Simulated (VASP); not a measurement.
# CoGe (P2_13) in VASP: single point with PBEsol

Aim: the single point of CoGe with PBEsol.

Everything below comes from runs of VASP 6.6.1. Logs are shortened: lines on timing, memory, paths and dates and some standing lists are left out, and cuts for length are marked.

## (1) The cell of the first run

It takes space group P2_13 (No. 198, cubic). Conventional cell: a = 4.579 Å, b = 4.579 Å, c = 4.579 Å, α = 90.00°, β = 90.00°, γ = 90.00°. Co (site symmetry 3) has 7 Ge at 2.36 to 2.57 Å and 6 Co at 2.81 Å within 3.1 Å. Ge (site symmetry 3) has 7 Co at 2.36 to 2.57 Å and 6 Ge at 2.84 Å within 3.1 Å.

## (2) Single point, PBEsol, collinear spin, ferromagnetic start

Input file INCAR:

```
PREC = Accurate ; ENCUT = 520
EDIFF = 1E-7 ; ISMEAR = 0
SIGMA = 0.1 ; LREAL = False
LASPH = True ; NELM = 150
ALGO = Normal ; ISIF = 2
LWAVE = False ; LCHARG = False
ISPIN = 2 ; MAGMOM = 2.5 2.5 2.5 2.5 0 0 0 0
LORBIT = 11 ; LMAXMIX = 4
GGA = PS ; NBANDS = 60
```

Input file KPOINTS:

```
regular mesh
0
Gamma
  6 6 6
```

Input file POSCAR:

```
CoGe
1.0
    4.5794746600      0.0000000000      0.0000000000
    0.0000000000      4.5794746600      0.0000000000
    0.0000000000      0.0000000000      4.5794746600
Co Ge
4 4
Direct
    0.1368306200      0.1368306200      0.1368306200
    0.3631693800      0.8631693800      0.6368306200
    0.6368306200      0.3631693800      0.8631693800
    0.8631693800      0.6368306200      0.3631693800
    0.8398082100      0.8398082100      0.8398082100
    0.6601917900      0.1601917900      0.3398082100
    0.3398082100      0.6601917900      0.1601917900
    0.1601917900      0.3398082100      0.6601917900
```

Potentials or basis: VASP PAW PBE potentials, release 64 (Co, Ge_d).

The run is started by

```console
> cat potpaw_PBE.64/Co/POTCAR potpaw_PBE.64/Ge_d/POTCAR > POTCAR
> mpirun -np 1 vasp_std > vasp.out
```

OUTCAR:

```text
PREC = Accurate
   ENCUT = 520
   EDIFF = 1E-7
   ISMEAR = 0
   LREAL = False
   LASPH = True
   NELM = 150
   ISIF = 2
   ISPIN = 2
   LORBIT = 11
   GGA = PS

 ion  position               nearest neighbor table
   1  0.137  0.137  0.137-   5 2.36   6 2.37   7 2.37   8 2.37   6 2.57   7 2.57   8 2.57   3 2.81
                             4 2.81   2 2.81   2 2.81   4 2.81   3 2.81
   2  0.363  0.863  0.637-   6 2.36   5 2.37   7 2.37   8 2.37   5 2.57   8 2.57   7 2.57   1 2.81
                             1 2.81   3 2.81   3 2.81   4 2.81   4 2.81
   3  0.637  0.363  0.863-   7 2.36   6 2.37   5 2.37   8 2.37   8 2.57   6 2.57   5 2.57   1 2.81
                             4 2.81   2 2.81   2 2.81   4 2.81   1 2.81
   4  0.863  0.637  0.363-   8 2.36   6 2.37   7 2.37   5 2.37   7 2.57   5 2.57   6 2.57   1 2.81
                             3 2.81   2 2.81   1 2.81   2 2.81   3 2.81
   5  0.840  0.840  0.840-   1 2.36   2 2.37   3 2.37   4 2.37   2 2.57   3 2.57   4 2.57   6 2.84
                             7 2.84   8 2.84   6 2.84   8 2.84   7 2.84
   6  0.660  0.160  0.340-   2 2.36   1 2.37   3 2.37   4 2.37   1 2.57   4 2.57   3 2.57   8 2.84
                             5 2.84   5 2.84   7 2.84   7 2.84   8 2.84
   7  0.340  0.660  0.160-   3 2.36   2 2.37   1 2.37   4 2.37   4 2.57   2 2.57   1 2.57   8 2.84
                             5 2.84   8 2.84   6 2.84   6 2.84   5 2.84
   8  0.160  0.340  0.660-   4 2.36   2 2.37   3 2.37   1 2.37   3 2.57   1 2.57   2 2.57   7 2.84
                             5 2.84   7 2.84   5 2.84   6 2.84   6 2.84

  LATTYP: Found a simple cubic cell.
 ALAT       =     4.5794746600

  Lattice vectors:

 A1 = (   4.5794746600,   0.0000000000,   0.0000000000)
 A2 = (   0.0000000000,   4.5794746600,   0.0000000000)
 A3 = (   0.0000000000,   0.0000000000,   4.5794746600)

Analysis of symmetry for initial positions (statically):
=====================================================================
 Subroutine PRICEL returns:
 Original cell was already a primitive cell.

 Routine SETGRP: Setting up the symmetry group for a
 simple cubic supercell.

 Subroutine GETGRP returns: Found 12 space group operations
 (whereof  3 operations were pure point group operations)
 out of a pool of 48 trial point group operations.

The static configuration has the point symmetry C_3 .
 The point group associated with its full space group is T   .

Analysis of symmetry for dynamics (positions and initial velocities):
=====================================================================
 Subroutine PRICEL returns:
 Original cell was already a primitive cell.

 Routine SETGRP: Setting up the symmetry group for a
 simple cubic supercell.

 Subroutine GETGRP returns: Found 12 space group operations
 (whereof  3 operations were pure point group operations)
 out of a pool of 48 trial point group operations.

The dynamic configuration has the point symmetry C_3 .
 The point group associated with its full space group is T   .

Analysis of structural, dynamic, and magnetic symmetry:
=====================================================================
 Subroutine PRICEL returns:
 Original cell was already a primitive cell.

 Routine SETGRP: Setting up the symmetry group for a
 simple cubic supercell.

 Subroutine GETGRP returns: Found 12 space group operations
 (whereof  3 operations were pure point group operations)
 out of a pool of 48 trial point group operations.

The overall configuration has the point symmetry C_3 .
 The point group associated with its full space group is T   .

 Subroutine INISYM returns: Found 12 space group operations
 (whereof  3 operations are pure point group operations),
 and found     1 'primitive' translations

----------------------------------------------------------------------------------------

                                     Primitive cell

  volume of cell :      96.0389

  direct lattice vectors                    reciprocal lattice vectors
     4.579474660  0.000000000  0.000000000     0.218365659  0.000000000  0.000000000
     0.000000000  4.579474660  0.000000000     0.000000000  0.218365659  0.000000000
     0.000000000  0.000000000  4.579474660     0.000000000  0.000000000  0.218365659

  length of vectors
     4.579474660  4.579474660  4.579474660     0.218365659  0.218365659  0.218365659

  position of ions in fractional coordinates (direct lattice)
     0.136830620  0.136830620  0.136830620
     0.363169380  0.863169380  0.636830620
     0.636830620  0.363169380  0.863169380
     0.863169380  0.636830620  0.363169380
     0.839808210  0.839808210  0.839808210
[... 80 lines left out ...]
   LNONCOLLINEAR =      F non collinear calculations
   LSORBIT =      F    spin-orbit coupling
   LASPH  =      T    aspherical Exc in radial PAW
   ENCUT  =  520.0 eV  38.22 Ry    6.18 a.u.   8.51  8.51  8.51*2*pi/ulx,y,z
   NELM   =    150;   NELMIN=  2; NELMDL= -5     # of ELM steps
   EDIFF  = 0.1E-06   stopping-criterion for ELM
   LREAL  =      F    real-space projection
   EDIFFG = 0.1E-05   stopping-criterion for IOM
   NSW    =      0    number of steps for IOM
   IBRION =     -1    ionic relax: 0-MD 1-quasi-New 2-CG
   NFREE  =      0    steps in history (QN), initial steepest desc. (CG)
   ISIF   =      2    stress and relaxation
   ISYM   =      2    0-nonsym 1-usesym 2-fastsym
   POTIM  = 0.5000    time-step for ionic-motion
   TEBEG  =    0.0;   TEEND  =   0.0 temperature during run
   PSTRESS=    0.0 pullay stress
   NELECT =      92.0000    total number of electrons
   NUPDOWN=      -1.0000    fix difference up-down
   EMIN   =  10.00;   EMAX   =-10.00  energy-range for DOS
   EFERMI =   0.00;   METHOD = LEGACY
   ISMEAR =     0;   SIGMA  =   0.10  broadening in eV -4-tet -1-fermi 0-gaus
   EFERMI_NEDOS =   21; number of points for ismear=-14 and -15
   IALGO  =     38    algorithm
   IMIX   =      4    mixing-type and parameters
     AMIX     =   0.40;   BMIX     =  1.00
     AMIX_MAG =   1.60;   BMIX_MAG =  1.00
  volume/ion in A,a.u.               =      12.00        81.01
  Fermi-wavevector in a.u.,A,eV,Ry     =   1.613820  3.049678 35.435220  2.604415
  Thomas-Fermi vector in A             =   2.708828
   LORBIT       =     11    0 simple, 1 ext, 2 COOP (PROOUT), +10 PAW based schemes
   GGA     = PS    functional components
   LHFCALC =     F    Hartree Fock is set to
   AEXX    =    0.0000 exact exchange contribution
   IVDW    =     0    specifies the selected vdW correction
   LEPSILON=     F    determine dielectric tensor
   LRPA    =     F    only Hartree local field effects (RPA)
 spin polarized calculation
 Gauss-broadening in eV      SIGMA  =   0.10
  energy-cutoff  :      520.00
  volume of cell :       96.04
 maximum number of plane-waves:      2624
 NGX is ok and might be reduce to    36
   NGX = 17   NGY = 17   NGZ = 17

 number of electron      92.0000083 magnetization       0.0001349

 number of electron      92.0000083 magnetization      -0.0000405

 Free energy of the ion-electron system (eV)
  ---------------------------------------------------
  ext. energy  EPLUGINS =         0.00000000
  ---------------------------------------------------
  free energy    TOTEN  =       -53.13058409 eV

  energy without entropy =      -53.12033748  energy(sigma->0) =      -53.12546078

 E-fermi :  10.5102     XC(G=0): -13.4392

 val. band max:       10.4983823178   @ k =   0.5000   0.5000   0.0000
 cond. band min:      10.5277746869   @ k =   0.5000   0.5000   0.3333
 fundamental gap:      0.0293923691
 Fermi energy:        10.5101930809

 spin component 1

 k-point     1 :       0.0000    0.0000    0.0000
  band No.  band energies     occupation
      1     -14.2504      1.00000
      2     -14.2504      1.00000
      3     -14.2504      1.00000
      4     -14.2068      1.00000
      5     -14.2068      1.00000
      6     -14.2068      1.00000
[... 1453 lines left out ...]
     57      18.9439      0.00000
     58      18.9439      0.00000
 Fermi energy:        10.5101930809

 spin component 2

 k-point     1 :       0.0000    0.0000    0.0000
  band No.  band energies     occupation
      1     -14.2504      1.00000
      2     -14.2504      1.00000
      3     -14.2504      1.00000
      4     -14.2068      1.00000
      5     -14.2068      1.00000
      6     -14.2068      1.00000
[... 1453 lines left out ...]
     57      18.9439      0.00000
     58      18.9439      0.00000
 [bands above 58 left out]

------------------------ aborting loop because EDIFF is reached ----------------------------------------

  FORCE on cell =-STRESS in cart. coord.  units (eV):
  Direction    XX          YY          ZZ          XY          YZ          ZX
  --------------------------------------------------------------------------------------
  -------------------------------------------------------------------------------------
  Total       -0.6440165     -0.6440165     -0.6440165     -0.0000000     -0.0000000      0.0000000
  in kB      -10.7438670    -10.7438670    -10.7438670     -0.0000000     -0.0000000      0.0000000
  external PRESSURE =     -10.7438670 kB  Pullay stress =       0.0000000 kB

 VOLUME and BASIS-vectors are now :
 -----------------------------------------------------------------------------
  energy-cutoff  :      520.00
  volume of cell :       96.04
      direct lattice vectors                 reciprocal lattice vectors
     4.579474660  0.000000000  0.000000000     0.218365659  0.000000000  0.000000000
     0.000000000  4.579474660  0.000000000     0.000000000  0.218365659  0.000000000
     0.000000000  0.000000000  4.579474660     0.000000000  0.000000000  0.218365659

 POSITION                                       TOTAL-FORCE (eV/Angst)
 -----------------------------------------------------------------------------------
      0.62661      0.62661      0.62661         0.023718      0.023718      0.023718
      1.66312      3.95286      2.91635        -0.023718     -0.023718      0.023718
      2.91635      1.66312      3.95286         0.023718     -0.023718     -0.023718
      3.95286      2.91635      1.66312        -0.023718      0.023718     -0.023718
      3.84588      3.84588      3.84588        -0.002184     -0.002184     -0.002184
      3.02333      0.73359      1.55614         0.002184      0.002184     -0.002184
      1.55614      3.02333      0.73359        -0.002184      0.002184      0.002184
      0.73359      1.55614      3.02333         0.002184     -0.002184      0.002184
 -----------------------------------------------------------------------------------
    total drift:                               -0.000001     -0.000000     -0.000000

  FREE ENERGIE OF THE ION-ELECTRON SYSTEM (eV)
  ---------------------------------------------------
  free  energy   TOTEN  =       -53.1305840860 eV

  energy  without entropy=      -53.1203374821  energy(sigma->0) =      -53.12546078

 total charge

# of ion       s       p       d       tot
------------------------------------------
    1        0.393   0.522   7.543   8.458
    2        0.393   0.522   7.543   8.458
    3        0.393   0.522   7.543   8.458
    4        0.393   0.522   7.543   8.458
    5        1.108   1.257  10.139  12.503
    6        1.108   1.257  10.139  12.503
    7        1.108   1.257  10.139  12.503
    8        1.108   1.257  10.139  12.503
--------------------------------------------------
tot          6.002   7.112  70.728  83.843

 magnetization (x)

# of ion       s       p       d       tot
------------------------------------------
    1       -0.000   0.000  -0.000  -0.000
    2       -0.000   0.000  -0.000  -0.000
    3       -0.000   0.000  -0.000  -0.000
    4       -0.000   0.000  -0.000  -0.000
    5       -0.000  -0.000   0.000  -0.000
    6       -0.000  -0.000   0.000  -0.000
    7       -0.000  -0.000   0.000  -0.000
    8       -0.000  -0.000   0.000  -0.000
--------------------------------------------------
tot         -0.000   0.000  -0.000  -0.000
```

Run time: 3.4 min. Hardware: 1 thread of Intel Xeon Platinum 8488C (Sapphire Rapids), shared host; peak memory 0.35 GiB.

What came out:

* Free energy: -53.1306 eV
* Pressure: -1.1 GPa
* Largest force: 0.041 eV/Å
* Band gap on the k mesh: zero (filled and empty bands overlap)
* Net moment: 0.00 μB per cell
* Valence electrons inside the program's atomic spheres: Co 8.46; Ge 12.50

Forces in eV/Å, atoms in the order of the input:
```
Co   0.024  0.024  0.024
Co  -0.024 -0.024  0.024
Co   0.024 -0.024 -0.024
Co  -0.024  0.024 -0.024
Ge  -0.002 -0.002 -0.002
Ge   0.002  0.002 -0.002
Ge  -0.002  0.002  0.002
Ge   0.002 -0.002  0.002
```

Levels at points of the mesh, in eV from the Fermi level:
Spin up:
| k point | band 42 | band 43 | band 44 | band 45 | band 46 | band 47 | band 48 | band 49 | band 50 | band 51 |
| --- | --- | --- | --- | --- | --- | --- | --- | --- | --- | --- |
| (0.00, 0.00, 0.00) | -0.77 | -0.69 | -0.69 | -0.07 | -0.07 | -0.07 | 1.87 | 1.87 | 1.87 | 2.84 |
| (0.50, 0.00, 0.00) | -0.92 | -0.59 | -0.59 | -0.42 | -0.42 | 0.95 | 0.95 | 1.01 | 1.01 | 3.78 |
| (0.50, 0.50, 0.00) | -1.35 | -0.88 | -0.88 | -0.01 | -0.01 | 0.36 | 0.36 | 1.51 | 1.51 | 2.20 |
| (0.50, 0.50, 0.50) | -1.01 | -1.01 | -1.01 | -0.23 | -0.23 | -0.23 | -0.23 | 4.60 | 4.60 | 4.60 |
Spin down:
| k point | band 44 | band 45 | band 46 | band 47 | band 48 | band 49 |
| --- | --- | --- | --- | --- | --- | --- |
| (0.00, 0.00, 0.00) | -0.69 | -0.07 | -0.07 | -0.07 | 1.87 | 1.87 |
| (0.50, 0.00, 0.00) | -0.59 | -0.42 | -0.42 | 0.95 | 0.95 | 1.01 |
| (0.50, 0.50, 0.00) | -0.88 | -0.01 | -0.01 | 0.36 | 0.36 | 1.51 |
| (0.50, 0.50, 0.50) | -1.01 | -0.23 | -0.23 | -0.23 | -0.23 | 4.60 |

Caveat: the PAW data sets were made with another functional, which shifts forces and pressure a little.
